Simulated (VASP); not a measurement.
# CaGaSnH (P1) in VASP: single point with r2SCAN

Aim: the single point of CaGaSnH with r2SCAN.

Everything below comes from runs of VASP 6.6.1. Logs are shortened: lines on timing, memory, paths and dates and some standing lists are left out, and cuts for length are marked.

### 1 The cell of the first run

The typed cell holds 4 atoms: a = 4.345 Å, b = 4.381 Å, c = 4.973 Å, α = 90.11°, β = 90.09°, γ = 119.57°.

### 2 Single point, r2SCAN

File POSCAR:

```
CaGaSnH
1.0
    4.3447000000      0.0060100000     -0.0035400000
   -2.1671400000      3.8078100000     -0.0040800000
   -0.0040100000     -0.0076500000      4.9731300000
Ca Ga Sn H
1 1 1 1
Direct
    0.3302500000      0.6645500000      0.0103100000
    0.9937100000      0.0037500000      0.6336700000
    0.6964000000      0.3442800000      0.4384700000
    0.9868500000      0.9865500000      0.9639200000
```

File INCAR.step1:

```
PREC = Accurate
ENCUT = 520
ISMEAR = -1
SIGMA = 0.1
LREAL = False
LASPH = True
NELM = 100
NBANDS = 27
GGA = PE
ALGO = Normal
EDIFF = 1E-4
LWAVE = True
LCHARG = False
```

File INCAR.step2:

```
PREC = Accurate
ENCUT = 520
EDIFF = 1E-6
ISMEAR = -1
SIGMA = 0.1
LREAL = False
LASPH = True
NELM = 100
ALGO = Normal
ISIF = 2
LWAVE = False
LCHARG = True
METAGGA = R2SCAN
LMIXTAU = True
LELF = True
LVHAR = True
NBANDS = 27
ISTART = 1
```

File KPOINTS:

```
Automatic mesh
0
Gamma
  5 5 4
  0.5 0.5 0.5
```

Potentials or basis: VASP PAW PBE potentials, release 64 (Ca_sv, Ga_d, Sn_d, H).

On the command line:

```sh
$ cat potpaw_PBE.64/Ca_sv/POTCAR potpaw_PBE.64/Ga_d/POTCAR potpaw_PBE.64/Sn_d/POTCAR potpaw_PBE.64/H/POTCAR > POTCAR
$ cp INCAR.step1 INCAR
$ mpirun -np 1 vasp_std > vasp.out
$ cp INCAR.step2 INCAR
$ mpirun -np 1 vasp_std > vasp.out
```

OUTCAR:

```text
PREC = Accurate
   ENCUT = 520
   EDIFF = 1E-6
   ISMEAR = -1
   LREAL = False
   LASPH = True
   NELM = 100
   ISIF = 2
   METAGGA = R2SCAN
   ISTART = 1

 ion  position               nearest neighbor table
   1  0.330  0.665  0.010-   3 3.21   3 3.35   3 3.35
   2  0.994  0.004  0.634-   4 1.64   3 2.60   3 2.69   3 2.83
   3  0.696  0.344  0.438-   2 2.60   2 2.69   2 2.83   1 3.21   1 3.35   1 3.35
   4  0.987  0.987  0.964-   2 1.64

  LATTYP: Found a triclinic cell.
 ALAT       =     4.3917022452
 B/A-ratio  =     0.9892987631
 C/A-ratio  =     1.1323940520
 COS(alpha) =     0.0016232424
 COS(beta)  =     0.0034707472
 COS(gamma) =     0.4970371192

  Lattice vectors:

 A1 = (   2.1775600000,   3.8138200000,  -0.0076200000)
 A2 = (   4.3447000000,   0.0060100000,  -0.0035400000)
 A3 = (   0.0040100000,   0.0076500000,  -4.9731300000)

Analysis of symmetry for initial positions (statically):
=====================================================================
 Subroutine PRICEL returns:
 Original cell was already a primitive cell.

 Routine SETGRP: Setting up the symmetry group for a
 triclinic supercell.

 Subroutine GETGRP returns: Found  1 space group operations
 (whereof  1 operations were pure point group operations)
 out of a pool of  2 trial point group operations.

The static configuration has the point symmetry C_1 .

Analysis of symmetry for dynamics (positions and initial velocities):
=====================================================================
 Subroutine PRICEL returns:
 Original cell was already a primitive cell.

 Routine SETGRP: Setting up the symmetry group for a
 triclinic supercell.

 Subroutine GETGRP returns: Found  1 space group operations
 (whereof  1 operations were pure point group operations)
 out of a pool of  2 trial point group operations.

The dynamic configuration has the point symmetry C_1 .

 Subroutine INISYM returns: Found  1 space group operations
 (whereof  1 operations are pure point group operations),
 and found     1 'primitive' translations

----------------------------------------------------------------------------------------
[... 89 lines left out ...]
   ISTART =      1    job   : 0-new  1-cont  2-samecut
   ICHARG =      0    charge: 1-file 2-atom 10-const
   ISPIN  =      1    spin polarized calculation?
   LNONCOLLINEAR =      F non collinear calculations
   LSORBIT =      F    spin-orbit coupling
   LASPH  =      T    aspherical Exc in radial PAW
   ENCUT  =  520.0 eV  38.22 Ry    6.18 a.u.   8.08  8.15  9.25*2*pi/ulx,y,z
   NELM   =    100;   NELMIN=  2; NELMDL=  0     # of ELM steps
   EDIFF  = 0.1E-05   stopping-criterion for ELM
   LREAL  =      F    real-space projection
   EDIFFG = 0.1E-04   stopping-criterion for IOM
   NSW    =      0    number of steps for IOM
   IBRION =     -1    ionic relax: 0-MD 1-quasi-New 2-CG
   NFREE  =      0    steps in history (QN), initial steepest desc. (CG)
   ISIF   =      2    stress and relaxation
   ISYM   =      2    0-nonsym 1-usesym 2-fastsym
   POTIM  = 0.5000    time-step for ionic-motion
   TEBEG  =    0.0;   TEEND  =   0.0 temperature during run
   PSTRESS=    0.0 pullay stress
   NELECT =      38.0000    total number of electrons
   NUPDOWN=      -1.0000    fix difference up-down
   EMIN   =  10.00;   EMAX   =-10.00  energy-range for DOS
   EFERMI =   0.00;   METHOD = LEGACY
   ISMEAR =    -1;   SIGMA  =   0.10  broadening in eV -4-tet -1-fermi 0-gaus
   EFERMI_NEDOS =   21; number of points for ismear=-14 and -15
   IALGO  =     38    algorithm
   IMIX   =      4    mixing-type and parameters
     AMIX     =   0.40;   BMIX     =  1.00
     AMIX_MAG =   1.60;   BMIX_MAG =  1.00
  volume/ion in A,a.u.               =      20.58       138.91
  Fermi-wavevector in a.u.,A,eV,Ry     =   1.265127  2.390744 21.776767  1.600547
  Thomas-Fermi vector in A             =   2.398397
   LORBIT       =      0    0 simple, 1 ext, 2 COOP (PROOUT), +10 PAW based schemes
   METAGGA = R2SCAN    functional components
   LHFCALC =     F    Hartree Fock is set to
   AEXX    =    0.0000 exact exchange contribution
   IVDW    =     0    specifies the selected vdW correction
   LEPSILON=     F    determine dielectric tensor
   LRPA    =     F    only Hartree local field effects (RPA)
 non-spin polarized calculation
  energy-cutoff  :      520.00
  volume of cell :       82.34
 maximum number of plane-waves:      2228
   NGX = 17   NGY = 17   NGZ = 19

 number of electron      37.9999999 magnetization

 Free energy of the ion-electron system (eV)
  ---------------------------------------------------
  ext. energy  EPLUGINS =         0.00000000
  ---------------------------------------------------
  free energy    TOTEN  =       -48.41090096 eV

  energy without entropy =      -48.40968753  energy(sigma->0) =      -48.41029425

 E-fermi :   5.4935     XC(G=0): -10.3054

 val. band max:        5.1229768204   @ k =  -0.1000   0.1000   0.3750
 cond. band min:       5.9017978596   @ k =   0.5000   0.5000   0.1250
 fundamental gap:      0.7788210392
 Fermi energy:         5.4935062003

 k-point     1 :       0.1000    0.1000    0.1250
  band No.  band energies     occupation
      1     -38.5829      2.00000
      2     -18.7443      2.00000
      3     -18.6966      2.00000
      4     -18.6870      2.00000
      5     -16.6249      2.00000
      6     -16.6133      2.00000
[... 709 lines left out ...]
     26      10.2362      0.00000
     27      10.9707      0.00000

 [... further k-points ...]

------------------------ aborting loop because EDIFF is reached ----------------------------------------

  FORCE on cell =-STRESS in cart. coord.  units (eV):
  Direction    XX          YY          ZZ          XY          YZ          ZX
  --------------------------------------------------------------------------------------
  -------------------------------------------------------------------------------------
  Total       -0.2085454     -0.5593362      0.0743841     -0.3895157      0.0379725      0.5429585
  in kB       -4.0579413    -10.8837393      1.4473899     -7.5793190      0.7388818     10.5650579
  external PRESSURE =      -4.4980969 kB  Pullay stress =       0.0000000 kB

 VOLUME and BASIS-vectors are now :
 -----------------------------------------------------------------------------
  energy-cutoff  :      520.00
  volume of cell :       82.34
      direct lattice vectors                 reciprocal lattice vectors
     4.344700000  0.006010000 -0.003540000     0.229984742  0.130891697  0.000386791
    -2.167140000  3.807810000 -0.004080000    -0.000362665  0.262412174  0.000403367
    -0.004010000 -0.007650000  4.973130000     0.000163411  0.000308457  0.201081213

 POSITION                                       TOTAL-FORCE (eV/Angst)
 -----------------------------------------------------------------------------------
     -0.00538      2.53239      0.04739         0.087635      0.066934     -0.130478
      4.30670      0.01540      3.14779         0.761161     -0.009797     -0.785470
      2.27779      1.31178      2.17670        -0.933218     -0.132192      0.639174
      2.14571      3.75515      4.78618         0.084422      0.075055      0.276773
 -----------------------------------------------------------------------------------
    total drift:                               -0.001734      0.003282     -0.000077

  FREE ENERGIE OF THE ION-ELECTRON SYSTEM (eV)
  ---------------------------------------------------
  free  energy   TOTEN  =       -48.4109009620 eV

  energy  without entropy=      -48.4096875289  energy(sigma->0) =      -48.41029425
```

Wall time 3.4 min (1 thread of Intel Xeon Platinum 8488C (Sapphire Rapids), shared host); peak memory 0.3 GiB.

What came out:

```
Free energy            : -48.4109 eV
Pressure               : -0.4 GPa
Largest force          : 1.139 eV/Å
Band gap on the k mesh : 0.78 eV (least direct gap 1.23 eV)
```

Forces in eV/Å, atoms in the order of the input:
```
Ca   0.088  0.067 -0.130
Ga   0.761 -0.010 -0.785
Sn  -0.933 -0.132  0.639
H    0.084  0.075  0.277
```

Levels at points of the mesh, in eV from the valence-band top:
| k point | band 15 | band 16 | band 17 | band 18 | band 19 | band 20 | band 21 | band 22 | band 23 | band 24 |
| --- | --- | --- | --- | --- | --- | --- | --- | --- | --- | --- |
| (0.10, 0.10, 0.12) | -10.24 | -5.89 | -2.57 | -1.40 | -1.07 | 1.70 | 2.27 | 2.62 | 2.98 | 3.38 |

Caveat: the PAW data sets were made with another functional, which shifts forces and pressure a little; spin-orbit coupling is left out, which moves the levels of the heavy elements; a shifted mesh leaves out Γ, where band edges can lie.
